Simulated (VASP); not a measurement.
# CuSn6 in VASP: relaxation of the atoms with PBEsol

Aim: the relaxation of the atoms of CuSn6 with PBEsol.

Everything below comes from runs of VASP 6.6.1. Logs are shortened: lines on timing, memory, paths and dates and some standing lists are left out, and cuts for length are marked.

### 1 The cell of the first run

The cell holds a slab with vacuum, 7 atoms: a = 4.626 Å, b = 4.626 Å, c = 27.177 Å, α = 90.00°, β = 90.00°, γ = 90.00°.

### 2 Relaxation of the atoms, PBEsol

Input file INCAR:

```
SYSTEM = CuSn6
PREC = Accurate ; ENCUT = 520
EDIFF = 1E-6 ; ISMEAR = 0
SIGMA = 0.1 ; LREAL = .FALSE.
LASPH = .TRUE. ; NELM = 80
ALGO = Normal ; ISIF = 2
LWAVE = .FALSE. ; LCHARG = .FALSE.
LDIPOL = .TRUE. ; IDIPOL = 3
DIPOL = 0.5 0.5 0.492 ; GGA = PS
IBRION = 2 ; NSW = 90
EDIFFG = -0.03 ; KPAR = 4
```

Input file KPOINTS:

```
Automatic mesh
0
G
  6 6 1
  0 0 0
```

Input file POSCAR:

```
CuSn6
1.0
    4.6255804272      0.0000000000      0.0000000000
    0.0000000000      4.6255804272      0.0000000000
    0.0000000000      0.0000000000     27.1769482175
Sn Cu
6 1
Selective dynamics
Direct
    0.0000000000      0.5000000000      0.3127650659  F F F
    0.0000000000      0.0000000000      0.3729406835  F F F
    0.5000000000      0.0000000000      0.4331163011  F F F
    0.5000000000      0.5000000000      0.4928763090  T T T
    0.0000000000      0.5000000000      0.5536994210  T T T
    0.0000000000      0.0000000000      0.6142312389  T T T
    0.0000000000      0.5000000000      0.6664814029  T T T
```

Potentials or basis: VASP PAW PBE potentials, release 64 (Sn_d, Cu).

Launch:

```console
$ cat potpaw_PBE.64/Sn_d/POTCAR potpaw_PBE.64/Cu/POTCAR > POTCAR
$ mpirun -np 4 vasp_std > vasp.out
```

OUTCAR:

```text
SYSTEM = CuSn6
   PREC = Accurate
   ENCUT = 520
   EDIFF = 1E-6
   ISMEAR = 0
   LREAL = .FALSE.
   LASPH = .TRUE.
   NELM = 80
   ISIF = 2
   GGA = PS
   IBRION = 2
   NSW = 90
   EDIFFG = -0.03

 ion  position               nearest neighbor table
   1  0.000  0.500  0.313-   2 2.83   2 2.83
   2  0.000  0.000  0.373-   1 2.83   1 2.83   3 2.83   3 2.83
   3  0.500  0.000  0.433-   4 2.83   4 2.83   2 2.83   2 2.83
   4  0.500  0.500  0.493-   3 2.83   3 2.83   5 2.84   5 2.84
   5  0.000  0.500  0.554-   6 2.84   6 2.84   4 2.84   4 2.84   7 3.07
   6  0.000  0.000  0.614-   7 2.71   7 2.71   5 2.84   5 2.84
   7  0.000  0.500  0.666-   6 2.71   6 2.71   5 3.07

  LATTYP: Found a simple tetragonal cell.
 ALAT       =     4.6255804272
 C/A-ratio  =     5.8753595674

  Lattice vectors:

 A1 = (   4.6255804272,   0.0000000000,   0.0000000000)
 A2 = (   0.0000000000,   4.6255804272,   0.0000000000)
 A3 = (   0.0000000000,   0.0000000000,  27.1769482175)

Analysis of symmetry for initial positions (statically):
=====================================================================
 Subroutine PRICEL returns:
 Original cell was already a primitive cell.

 Routine SETGRP: Setting up the symmetry group for a
 simple tetragonal supercell.

 Subroutine GETGRP returns: Found  4 space group operations
 (whereof  4 operations were pure point group operations)
 out of a pool of 16 trial point group operations.

The static configuration has the point symmetry C_2v.

Analysis of symmetry for dynamics (positions and initial velocities):
=====================================================================
 Subroutine PRICEL returns:
 Original cell was already a primitive cell.

 Routine SETGRP: Setting up the symmetry group for a
 simple tetragonal supercell.

 Subroutine GETGRP returns: Found  4 space group operations
 (whereof  4 operations were pure point group operations)
 out of a pool of 16 trial point group operations.

The dynamic configuration has the point symmetry C_2v.

Analysis of constrained symmetry for selective dynamics:
=====================================================================
 Subroutine PRICEL returns:
 Original cell was already a primitive cell.

 Routine SETGRP: Setting up the symmetry group for a
 simple tetragonal supercell.

 Subroutine GETGRP returns: Found  4 space group operations
 (whereof  4 operations were pure point group operations)
 out of a pool of 16 trial point group operations.

The constrained configuration has the point symmetry C_2v.

 Subroutine INISYM returns: Found  4 space group operations
 (whereof  4 operations are pure point group operations),
 and found     1 'primitive' translations

----------------------------------------------------------------------------------------

                                     Primitive cell

  volume of cell :     581.4778

  direct lattice vectors                    reciprocal lattice vectors
     4.625580427  0.000000000  0.000000000     0.216189085  0.000000000  0.000000000
     0.000000000  4.625580427  0.000000000     0.000000000  0.216189085  0.000000000
     0.000000000  0.000000000 27.176948218     0.000000000  0.000000000  0.036795890

  length of vectors
     4.625580427  4.625580427 27.176948218     0.216189085  0.216189085  0.036795890

  position of ions in fractional coordinates (direct lattice)
     0.000000000  0.500000000  0.312765066
     0.000000000  0.000000000  0.372940683
     0.500000000  0.000000000  0.433116301
     0.500000000  0.500000000  0.492876309
     0.000000000  0.500000000  0.553699421
     0.000000000  0.000000000  0.614231239
     0.000000000  0.500000000  0.666481403

  ion indices of the primitive-cell ions
   primitive index   ion index
[... 54 lines left out ...]
   total plane-waves  NPLWV = 272160
   dimension x,y,z NGX =    36 NGY =   36 NGZ =  210
   dimension x,y,z NGXF=    72 NGYF=   72 NGZF=  420
   ions per type =               6   1
   NGX,Y,Z   is equivalent  to a cutoff of  12.94, 12.94, 12.85 a.u.
   NGXF,Y,Z  is equivalent  to a cutoff of  25.88, 25.88, 25.69 a.u.
 SYSTEM =  CuSn6
   PREC   = accura    normal or accurate (medium, high low for compatibility)
   ISTART =      0    job   : 0-new  1-cont  2-samecut
   ICHARG =      2    charge: 1-file 2-atom 10-const
   ISPIN  =      1    spin polarized calculation?
   LNONCOLLINEAR =      F non collinear calculations
   LSORBIT =      F    spin-orbit coupling
   LASPH  =      T    aspherical Exc in radial PAW
   ENCUT  =  520.0 eV  38.22 Ry    6.18 a.u.   8.60  8.60 50.53*2*pi/ulx,y,z
   NELM   =     80;   NELMIN=  2; NELMDL= -5     # of ELM steps
   EDIFF  = 0.1E-05   stopping-criterion for ELM
   LREAL  =      F    real-space projection
   EDIFFG = -.3E-01   stopping-criterion for IOM
   NSW    =     90    number of steps for IOM
   IBRION =      2    ionic relax: 0-MD 1-quasi-New 2-CG
   NFREE  =      1    steps in history (QN), initial steepest desc. (CG)
   ISIF   =      2    stress and relaxation
   ISYM   =      2    0-nonsym 1-usesym 2-fastsym
   POTIM  = 0.5000    time-step for ionic-motion
   TEBEG  =    0.0;   TEEND  =   0.0 temperature during run
   PSTRESS=    0.0 pullay stress
   NELECT =      95.0000    total number of electrons
   NUPDOWN=      -1.0000    fix difference up-down
   EMIN   =  10.00;   EMAX   =-10.00  energy-range for DOS
   EFERMI =   0.00;   METHOD = LEGACY
   ISMEAR =     0;   SIGMA  =   0.10  broadening in eV -4-tet -1-fermi 0-gaus
   EFERMI_NEDOS =   21; number of points for ismear=-14 and -15
   IALGO  =     38    algorithm
   IMIX   =      4    mixing-type and parameters
     AMIX     =   0.40;   BMIX     =  1.00
     AMIX_MAG =   1.60;   BMIX_MAG =  1.00
  volume/ion in A,a.u.               =      83.07       560.57
  Fermi-wavevector in a.u.,A,eV,Ry     =   0.894963  1.691234 10.897701  0.800958
  Thomas-Fermi vector in A             =   2.017234
   LORBIT       =      0    0 simple, 1 ext, 2 COOP (PROOUT), +10 PAW based schemes
   GGA     = PS    functional components
   LHFCALC =     F    Hartree Fock is set to
   AEXX    =    0.0000 exact exchange contribution
   IVDW    =     0    specifies the selected vdW correction
   LEPSILON=     F    determine dielectric tensor
   LRPA    =     F    only Hartree local field effects (RPA)
 conjugate gradient relaxation of ions
 non-spin polarized calculation
 Gauss-broadening in eV      SIGMA  =   0.10
  energy-cutoff  :      520.00
  volume of cell :      581.48
 maximum number of plane-waves:     15714
 NGX is ok and might be reduce to    36
   NGX = 17   NGY = 17   NGZ =101

 dipolmoment           0.000000      0.000000      0.428731 electrons x Angstroem

--------------------------------------- Ionic step        1  -------------------------------------------

 number of electron      94.9999956 magnetization

 Free energy of the ion-electron system (eV)
  ---------------------------------------------------
  ext. energy  EPLUGINS =         0.00000000
  ---------------------------------------------------
  free energy    TOTEN  =       -25.45398510 eV

  energy without entropy =      -25.43141439  energy(sigma->0) =      -25.44269974

------------------------ aborting loop because EDIFF is reached ----------------------------------------

  FORCE on cell =-STRESS in cart. coord.  units (eV):
  Direction    XX          YY          ZZ          XY          YZ          ZX
  --------------------------------------------------------------------------------------
  -------------------------------------------------------------------------------------
  Total       -2.2496392     -2.3791576     -1.0299488      0.0000000      0.0000000      0.0000000
  in kB       -6.1985527     -6.5554217     -2.8378737      0.0000000      0.0000000      0.0000000
  external PRESSURE =      -5.1972827 kB  Pullay stress =       0.0000000 kB
[... 104 lines left out ...]
  FREE ENERGIE OF THE ION-ELECTRON SYSTEM (eV)
  ---------------------------------------------------
  free  energy   TOTEN  =       -25.7343661100 eV

  energy  without entropy=      -25.7125358280  energy(sigma->0) =      -25.72345097

[... ionic steps 4 to 17 ...]

--------------------------------------- Ionic step       18  -------------------------------------------

 number of electron      94.9999965 magnetization

------------------------ aborting loop because EDIFF is reached ----------------------------------------

 vacuum level on the upper side and lower side of the slab       (xc-potential included)        -0.255        -0.055

  FORCE on cell =-STRESS in cart. coord.  units (eV):
  Direction    XX          YY          ZZ          XY          YZ          ZX
  --------------------------------------------------------------------------------------
  -------------------------------------------------------------------------------------
  Total       -2.1738414      0.2949865      0.4822300      0.0000000      0.0000000      0.0000000
  in kB       -5.9897027      0.8127923      1.3287143      0.0000000      0.0000000      0.0000000
  external PRESSURE =      -1.2827320 kB  Pullay stress =       0.0000000 kB
[... 69 lines left out ...]
--------------------------------------- Ionic step       20  -------------------------------------------

 number of electron      94.9999960 magnetization

 dipolmoment           0.000000      0.000000     -0.024332 electrons x Angstroem

 Free energy of the ion-electron system (eV)
  ---------------------------------------------------
  ext. energy  EPLUGINS =         0.00000000
  ---------------------------------------------------
  free energy    TOTEN  =       -25.80634203 eV

  energy without entropy =      -25.78672856  energy(sigma->0) =      -25.79653530

 E-fermi :  -0.9140     XC(G=0):  -4.1400

 val. band max:       -0.9258354078   @ k =   0.5000   0.1667   0.0000
 cond. band min:      -0.8421191142   @ k =   0.5000   0.0000   0.0000
 fundamental gap:      0.0837162936
 Fermi energy:        -0.9140163801

 k-point     1 :       0.0000    0.0000    0.0000
  band No.  band energies     occupation
      1     -22.4157      2.00000
      2     -22.3519      2.00000
      3     -22.3435      2.00000
      4     -22.3272      2.00000
      5     -22.2770      2.00000
      6     -22.2718      2.00000
[... 949 lines left out ...]
     56       3.0106      0.00000
     57       3.6174      0.00000

------------------------ aborting loop because EDIFF is reached ----------------------------------------

 vacuum level on the upper side and lower side of the slab       (xc-potential included)        -0.106         0.096

  FORCE on cell =-STRESS in cart. coord.  units (eV):
  Direction    XX          YY          ZZ          XY          YZ          ZX
  --------------------------------------------------------------------------------------
  -------------------------------------------------------------------------------------
  Total       -2.1652016      0.0984239      0.3541420      0.0000000      0.0000000      0.0000000
  in kB       -5.9658972      0.2711926      0.9757867      0.0000000      0.0000000      0.0000000
  external PRESSURE =      -1.5729726 kB  Pullay stress =       0.0000000 kB
[... 22 lines left out ...]
  FREE ENERGIE OF THE ION-ELECTRON SYSTEM (eV)
  ---------------------------------------------------
  free  energy   TOTEN  =       -25.8063420321 eV

  energy  without entropy=      -25.7867285589  energy(sigma->0) =      -25.79653530

 reached required accuracy - stopping structural energy minimisation

 vacuum level on the upper side and lower side of the slab         3.627         3.833
```

Run time: 32 min. Hardware: 4 MPI ranks of Intel Xeon 6975P-C (Granite Rapids), shared host; peak memory 0.93 GiB.

What came out:

```
Free energy               : -25.8063 eV
Energy gained by relaxing : 50.3 meV/atom
Ionic steps               : 20
Band gap on the k mesh    : zero (an odd number of electrons rules out a gap without spin polarisation)
```

Step by step:
| step | energy change (eV) | largest force on free atoms (eV/Å) | pressure (GPa) |
| --- | --- | --- | --- |
| 1 | 0.0000 | 1.1103 | -0.52 |
| 2 | -0.1015 | 0.9315 | -0.53 |
| 3 | -0.2804 | 0.5546 | -0.47 |
| 4 | -0.3047 | 0.5204 | -0.39 |
| 5 | -0.3057 | 0.5316 | -0.37 |
| 6 | -0.3376 | 0.1973 | -0.31 |
| 7 | -0.3403 | 0.2146 | -0.26 |
| 8 | -0.3454 | 0.1056 | -0.26 |
| 9 | -0.3459 | 0.0871 | -0.26 |
| 10 | -0.3471 | 0.0678 | -0.26 |
| 11 | -0.3489 | 0.0642 | -0.25 |
| 12 | -0.3480 | 0.1289 | -0.24 |
| 13 | -0.3493 | 0.0864 | -0.25 |
| 14 | -0.3503 | 0.0681 | -0.24 |
| 15 | -0.3505 | 0.0851 | -0.23 |
| 16 | -0.3513 | 0.0666 | -0.21 |
| 17 | -0.3521 | 0.0364 | -0.18 |
| 18 | -0.3518 | 0.0749 | -0.13 |
| 19 | -0.3522 | 0.0336 | -0.16 |
| 20 | -0.3524 | 0.0039 | -0.16 |

Final structure:
```yaml
crystal:
  lattice:
    - [4.62558, 0.00000, 0.00000]
    - [0.00000, 4.62558, 0.00000]
    - [0.00000, 0.00000, 27.17695]
  atoms:
    - { symbol: Sn, position: [0.00000, 0.50000, 0.31277] }
    - { symbol: Sn, position: [0.00000, 0.00000, 0.37294] }
    - { symbol: Sn, position: [0.50000, 0.00000, 0.43312] }
    - { symbol: Sn, position: [0.50000, 0.50000, 0.49274] }
    - { symbol: Sn, position: [0.00000, 0.50000, 0.55318] }
    - { symbol: Sn, position: [0.00000, 0.00000, 0.62111] }
    - { symbol: Cu, position: [0.00000, 0.50000, 0.65035] }
```

Caveat: the PAW data sets were made with another functional, which shifts forces and pressure a little; spin-orbit coupling is left out, which moves the levels of the heavy elements.

The gap in the log of VASP goes by the Fermi energy; the results here count the filled bands.